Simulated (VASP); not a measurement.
# Ge (Imma) in VASP: further runs, part 2 of 2

VASP 6.6.1. Earlier steps stand in the parts before.

### Step 3. Single point, r2SCAN (biaxial strain -1%)

Contents of POSCAR:

```
Ge
1.0
   -1.9803380256     -2.8006209018      2.0094544511
    1.9803380256     -2.8006209018      2.0094544511
    0.0000000000     -0.0000000036      4.0189089073
Ge
2
Direct
    0.5009487196      0.5009487196      0.4990512804
    0.7490512804      0.7490512804      0.7509487196
```

Contents of INCAR.step1:

```
SYSTEM = Ge
ALGO = Normal
EDIFF = 1E-4
ENCUT = 520
GGA = PE
ISMEAR = 0
LASPH = .True.
LCHARG = .False.
LREAL = .False.
LUSENCCL = .False.
LWAVE = .True.
NBANDS = 21
NELM = 80
PREC = Accurate
SIGMA = 0.01
```

Contents of INCAR.step2:

```
SYSTEM = Ge
ALGO = Normal
EDIFF = 1E-6
ENCUT = 520
ISIF = 2
ISMEAR = 0
ISTART = 1
LASPH = .True.
LCHARG = .True.
LELF = .True.
LMIXTAU = .True.
LREAL = .False.
LUSENCCL = .False.
LVHAR = .True.
LWAVE = .False.
METAGGA = R2SCAN
NBANDS = 21
NELM = 80
PREC = Accurate
SIGMA = 0.01
```

Contents of KPOINTS:

```
k-points
0
Gamma
  6 6 6
  0 0 0
```

Potentials or basis: VASP PAW PBE potentials, release 64 (Ge_d).

The run is started by

```
$ cat potpaw_PBE.64/Ge_d/POTCAR > POTCAR
$ cp INCAR.step1 INCAR
$ mpirun -np 1 vasp_std > vasp.out
$ cp INCAR.step2 INCAR
$ mpirun -np 1 vasp_std > vasp.out
```

OUTCAR:

```text
SYSTEM = Ge
   EDIFF = 1E-6
   ENCUT = 520
   ISIF = 2
   ISMEAR = 0
   ISTART = 1
   LASPH = .True.
   LREAL = .False.
   METAGGA = R2SCAN
   NELM = 80
   PREC = Accurate

 ion  position               nearest neighbor table
   1  0.501  0.501  0.499-   2 2.43   2 2.43   2 2.44   2 2.44
   2  0.749  0.749  0.751-   1 2.43   1 2.43   1 2.44   1 2.44

  LATTYP: Found a body centered orthorhombic cell.
 ALAT       =     3.9606760512
 B/A-ratio  =     1.0147027566
 C/A-ratio  =     1.4142135655

  Lattice vectors:

 A1 = (   1.9803380256,   2.8006208982,   2.0094544562)
 A2 = (  -1.9803380256,   2.8006209018,  -2.0094544511)
 A3 = (  -1.9803380256,  -2.8006209018,   2.0094544511)

Analysis of symmetry for initial positions (statically):
=====================================================================
 Subroutine PRICEL returns:
 Original cell was already a primitive cell.

 Routine SETGRP: Setting up the symmetry group for a
 body centered orthorhombic supercell.

 Subroutine GETGRP returns: Found  8 space group operations
 (whereof  4 operations were pure point group operations)
 out of a pool of  8 trial point group operations.

The static configuration has the point symmetry C_2v.
 The point group associated with its full space group is D_2h.

Analysis of symmetry for dynamics (positions and initial velocities):
=====================================================================
 Subroutine PRICEL returns:
 Original cell was already a primitive cell.

 Routine SETGRP: Setting up the symmetry group for a
 body centered orthorhombic supercell.

 Subroutine GETGRP returns: Found  8 space group operations
 (whereof  4 operations were pure point group operations)
 out of a pool of  8 trial point group operations.

The dynamic configuration has the point symmetry C_2v.
 The point group associated with its full space group is D_2h.

 Subroutine INISYM returns: Found  8 space group operations
 (whereof  4 operations are pure point group operations),
 and found     1 'primitive' translations

----------------------------------------------------------------------------------------

                                     Primitive cell

  volume of cell :      44.5792

  direct lattice vectors                    reciprocal lattice vectors
    -1.980338026 -2.800620902  2.009454451    -0.252482149 -0.178531839 -0.000000000
     1.980338026 -2.800620902  2.009454451     0.252482149 -0.178531839 -0.000000000
     0.000000000 -0.000000004  4.018908907     0.000000000  0.178531839  0.248823754

  length of vectors
     3.975314242  3.975314242  4.018908907     0.309226217  0.309226217  0.306246433

  position of ions in fractional coordinates (direct lattice)
     0.500948720  0.500948720  0.499051280
     0.749051280  0.749051280  0.750948720

  ion indices of the primitive-cell ions
   primitive index   ion index
                 1           1
                 2           2

----------------------------------------------------------------------------------------

 KPOINTS: k-points

Automatic generation of k-mesh.
 Grid dimensions read from file:
 generate k-points for:    6    6    6

 Generating k-lattice:

  Cartesian coordinates                     Fractional coordinates (reciprocal lattice)
    -0.042080358 -0.029755307 -0.000000000     0.166666667 -0.000000000  0.000000000
     0.042080358 -0.029755307 -0.000000000    -0.000000000  0.166666667  0.000000000
     0.000000000  0.029755306  0.041470626    -0.000000000 -0.000000000  0.166666667

  Length of vectors
     0.051537703  0.051537703  0.051041072

  Shift w.r.t. Gamma in fractional coordinates (k-lattice)
     0.000000000  0.000000000  0.000000000

 Subroutine IBZKPT returns following result:
 ===========================================

 Found     46 irreducible k-points:

 Following reciprocal coordinates:
            Coordinates               Weight
  0.000000  0.000000  0.000000      1.000000
  0.166667  0.000000  0.000000      4.000000
  0.333333  0.000000  0.000000      4.000000
  0.500000  0.000000  0.000000      2.000000
  0.166667  0.166667  0.000000      2.000000
  0.333333  0.166667  0.000000      4.000000
[... 16 lines left out ...]
 -0.166667  0.333333  0.166667      4.000000
  0.500000  0.500000  0.166667      4.000000
 [... further k-points ...]
   k-points           NKPTS =     46   k-points in BZ     NKDIM =     46   number of bands    NBANDS=     21
   number of dos      NEDOS =    301   number of ions     NIONS =      2
   total plane-waves  NPLWV =  27000
   dimension x,y,z NGX =    30 NGY =   30 NGZ =   30
   dimension x,y,z NGXF=    60 NGYF=   60 NGZF=   60
   ions per type =               2
   NGX,Y,Z   is equivalent  to a cutoff of  12.55, 12.55, 12.41 a.u.
   NGXF,Y,Z  is equivalent  to a cutoff of  25.09, 25.09, 24.82 a.u.
 SYSTEM =  Ge
   PREC   = accura    normal or accurate (medium, high low for compatibility)
   ISTART =      1    job   : 0-new  1-cont  2-samecut
   ICHARG =      0    charge: 1-file 2-atom 10-const
   ISPIN  =      1    spin polarized calculation?
   LNONCOLLINEAR =      F non collinear calculations
   LSORBIT =      F    spin-orbit coupling
   LASPH  =      T    aspherical Exc in radial PAW
   ENCUT  =  520.0 eV  38.22 Ry    6.18 a.u.   7.39  7.39  7.47*2*pi/ulx,y,z
   NELM   =     80;   NELMIN=  2; NELMDL=  0     # of ELM steps
   EDIFF  = 0.1E-05   stopping-criterion for ELM
   LREAL  =      F    real-space projection
   EDIFFG = 0.1E-04   stopping-criterion for IOM
   NSW    =      0    number of steps for IOM
   IBRION =     -1    ionic relax: 0-MD 1-quasi-New 2-CG
   NFREE  =      0    steps in history (QN), initial steepest desc. (CG)
   ISIF   =      2    stress and relaxation
   ISYM   =      2    0-nonsym 1-usesym 2-fastsym
   POTIM  = 0.5000    time-step for ionic-motion
   TEBEG  =    0.0;   TEEND  =   0.0 temperature during run
   PSTRESS=    0.0 pullay stress
   NELECT =      28.0000    total number of electrons
   NUPDOWN=      -1.0000    fix difference up-down
   EMIN   =  10.00;   EMAX   =-10.00  energy-range for DOS
   EFERMI =   0.00;   METHOD = LEGACY
   ISMEAR =     0;   SIGMA  =   0.01  broadening in eV -4-tet -1-fermi 0-gaus
   EFERMI_NEDOS =   21; number of points for ismear=-14 and -15
   IALGO  =     38    algorithm
   IMIX   =      4    mixing-type and parameters
     AMIX     =   0.40;   BMIX     =  1.00
     AMIX_MAG =   1.60;   BMIX_MAG =  1.00
  volume/ion in A,a.u.               =      22.29       150.42
  Fermi-wavevector in a.u.,A,eV,Ry     =   1.402007  2.649409 26.743940  1.965624
  Thomas-Fermi vector in A             =   2.524812
   LORBIT       =      0    0 simple, 1 ext, 2 COOP (PROOUT), +10 PAW based schemes
   METAGGA = R2SCAN    functional components
   LHFCALC =     F    Hartree Fock is set to
   AEXX    =    0.0000 exact exchange contribution
   IVDW    =     0    specifies the selected vdW correction
   LEPSILON=     F    determine dielectric tensor
   LRPA    =     F    only Hartree local field effects (RPA)
 non-spin polarized calculation
 Gauss-broadening in eV      SIGMA  =   0.01
  energy-cutoff  :      520.00
  volume of cell :       44.58
 maximum number of plane-waves:      1243
 NGX is ok and might be reduce to    30
   NGX = 15   NGY = 15   NGZ = 15

 number of electron      28.0000026 magnetization

 Free energy of the ion-electron system (eV)
  ---------------------------------------------------
  ext. energy  EPLUGINS =         0.00000000
  ---------------------------------------------------
  free energy    TOTEN  =       -27.69648735 eV

  energy without entropy =      -27.69648735  energy(sigma->0) =      -27.69648735

 E-fermi :   5.0992     XC(G=0): -10.8963

 val. band max:        5.0091423405   @ k =   0.0000   0.0000   0.0000
 cond. band min:       5.3712966439   @ k =   0.5000   0.0000   0.0000
 fundamental gap:      0.3621543033
 Fermi energy:         5.0991732059

 k-point     1 :       0.0000    0.0000    0.0000
  band No.  band energies     occupation
      1     -20.5593      2.00000
      2     -20.5554      2.00000
      3     -20.5472      2.00000
      4     -20.5138      2.00000
      5     -20.5129      2.00000
      6     -20.2950      2.00000
[... 550 lines left out ...]
      5     -20.4199      2.00000
      6     -20.3817      2.00000
[... 13 lines left out ...]
     20      17.3814      0.00000
     21      17.9033      0.00000

 [... further k-points ...]

------------------------ aborting loop because EDIFF is reached ----------------------------------------

  FORCE on cell =-STRESS in cart. coord.  units (eV):
  Direction    XX          YY          ZZ          XY          YZ          ZX
  --------------------------------------------------------------------------------------
  -------------------------------------------------------------------------------------
  Total        0.7172478      0.6106121      0.1649400      0.0000000      0.0000000      0.0000000
  in kB       25.7779288     21.9454328      5.9279543      0.0000000      0.0000000      0.0000000
  external PRESSURE =      17.8837720 kB  Pullay stress =       0.0000000 kB

 VOLUME and BASIS-vectors are now :
 -----------------------------------------------------------------------------
  energy-cutoff  :      520.00
  volume of cell :       44.58
      direct lattice vectors                 reciprocal lattice vectors
    -1.980338026 -2.800620902  2.009454451    -0.252482149 -0.178531839 -0.000000000
     1.980338026 -2.800620902  2.009454451     0.252482149 -0.178531839 -0.000000000
     0.000000000 -0.000000004  4.018908907     0.000000000  0.178531839  0.248823754

 POSITION                                       TOTAL-FORCE (eV/Angst)
 -----------------------------------------------------------------------------------
      0.00000     -2.80593      4.01891         0.000000     -0.000539     -0.000000
      0.00000     -4.19562      6.02836         0.000000      0.000539      0.000000
 -----------------------------------------------------------------------------------
    total drift:                               -0.000000     -0.000000      0.000000

  FREE ENERGIE OF THE ION-ELECTRON SYSTEM (eV)
  ---------------------------------------------------
  free  energy   TOTEN  =       -27.6964873530 eV

  energy  without entropy=      -27.6964873530  energy(sigma->0) =      -27.69648735
```

It took 72 s on 1 × NVIDIA H100 80GB with 1 thread of AMD EPYC 7R13 (Zen 3), shared host; peak memory 1.3 GiB.

What came out:

```
Free energy            : -27.6965 eV
Pressure               : 1.8 GPa
Band gap on the k mesh : 0.36 eV, indirect (least direct gap 0.50 eV)
```

Stress tensor (GPa, compression positive):
```
2.58 0.00 0.00
0.00 2.19 0.00
0.00 0.00 0.59
```

Caveat: the PAW data sets were made with another functional, which shifts forces and pressure a little.
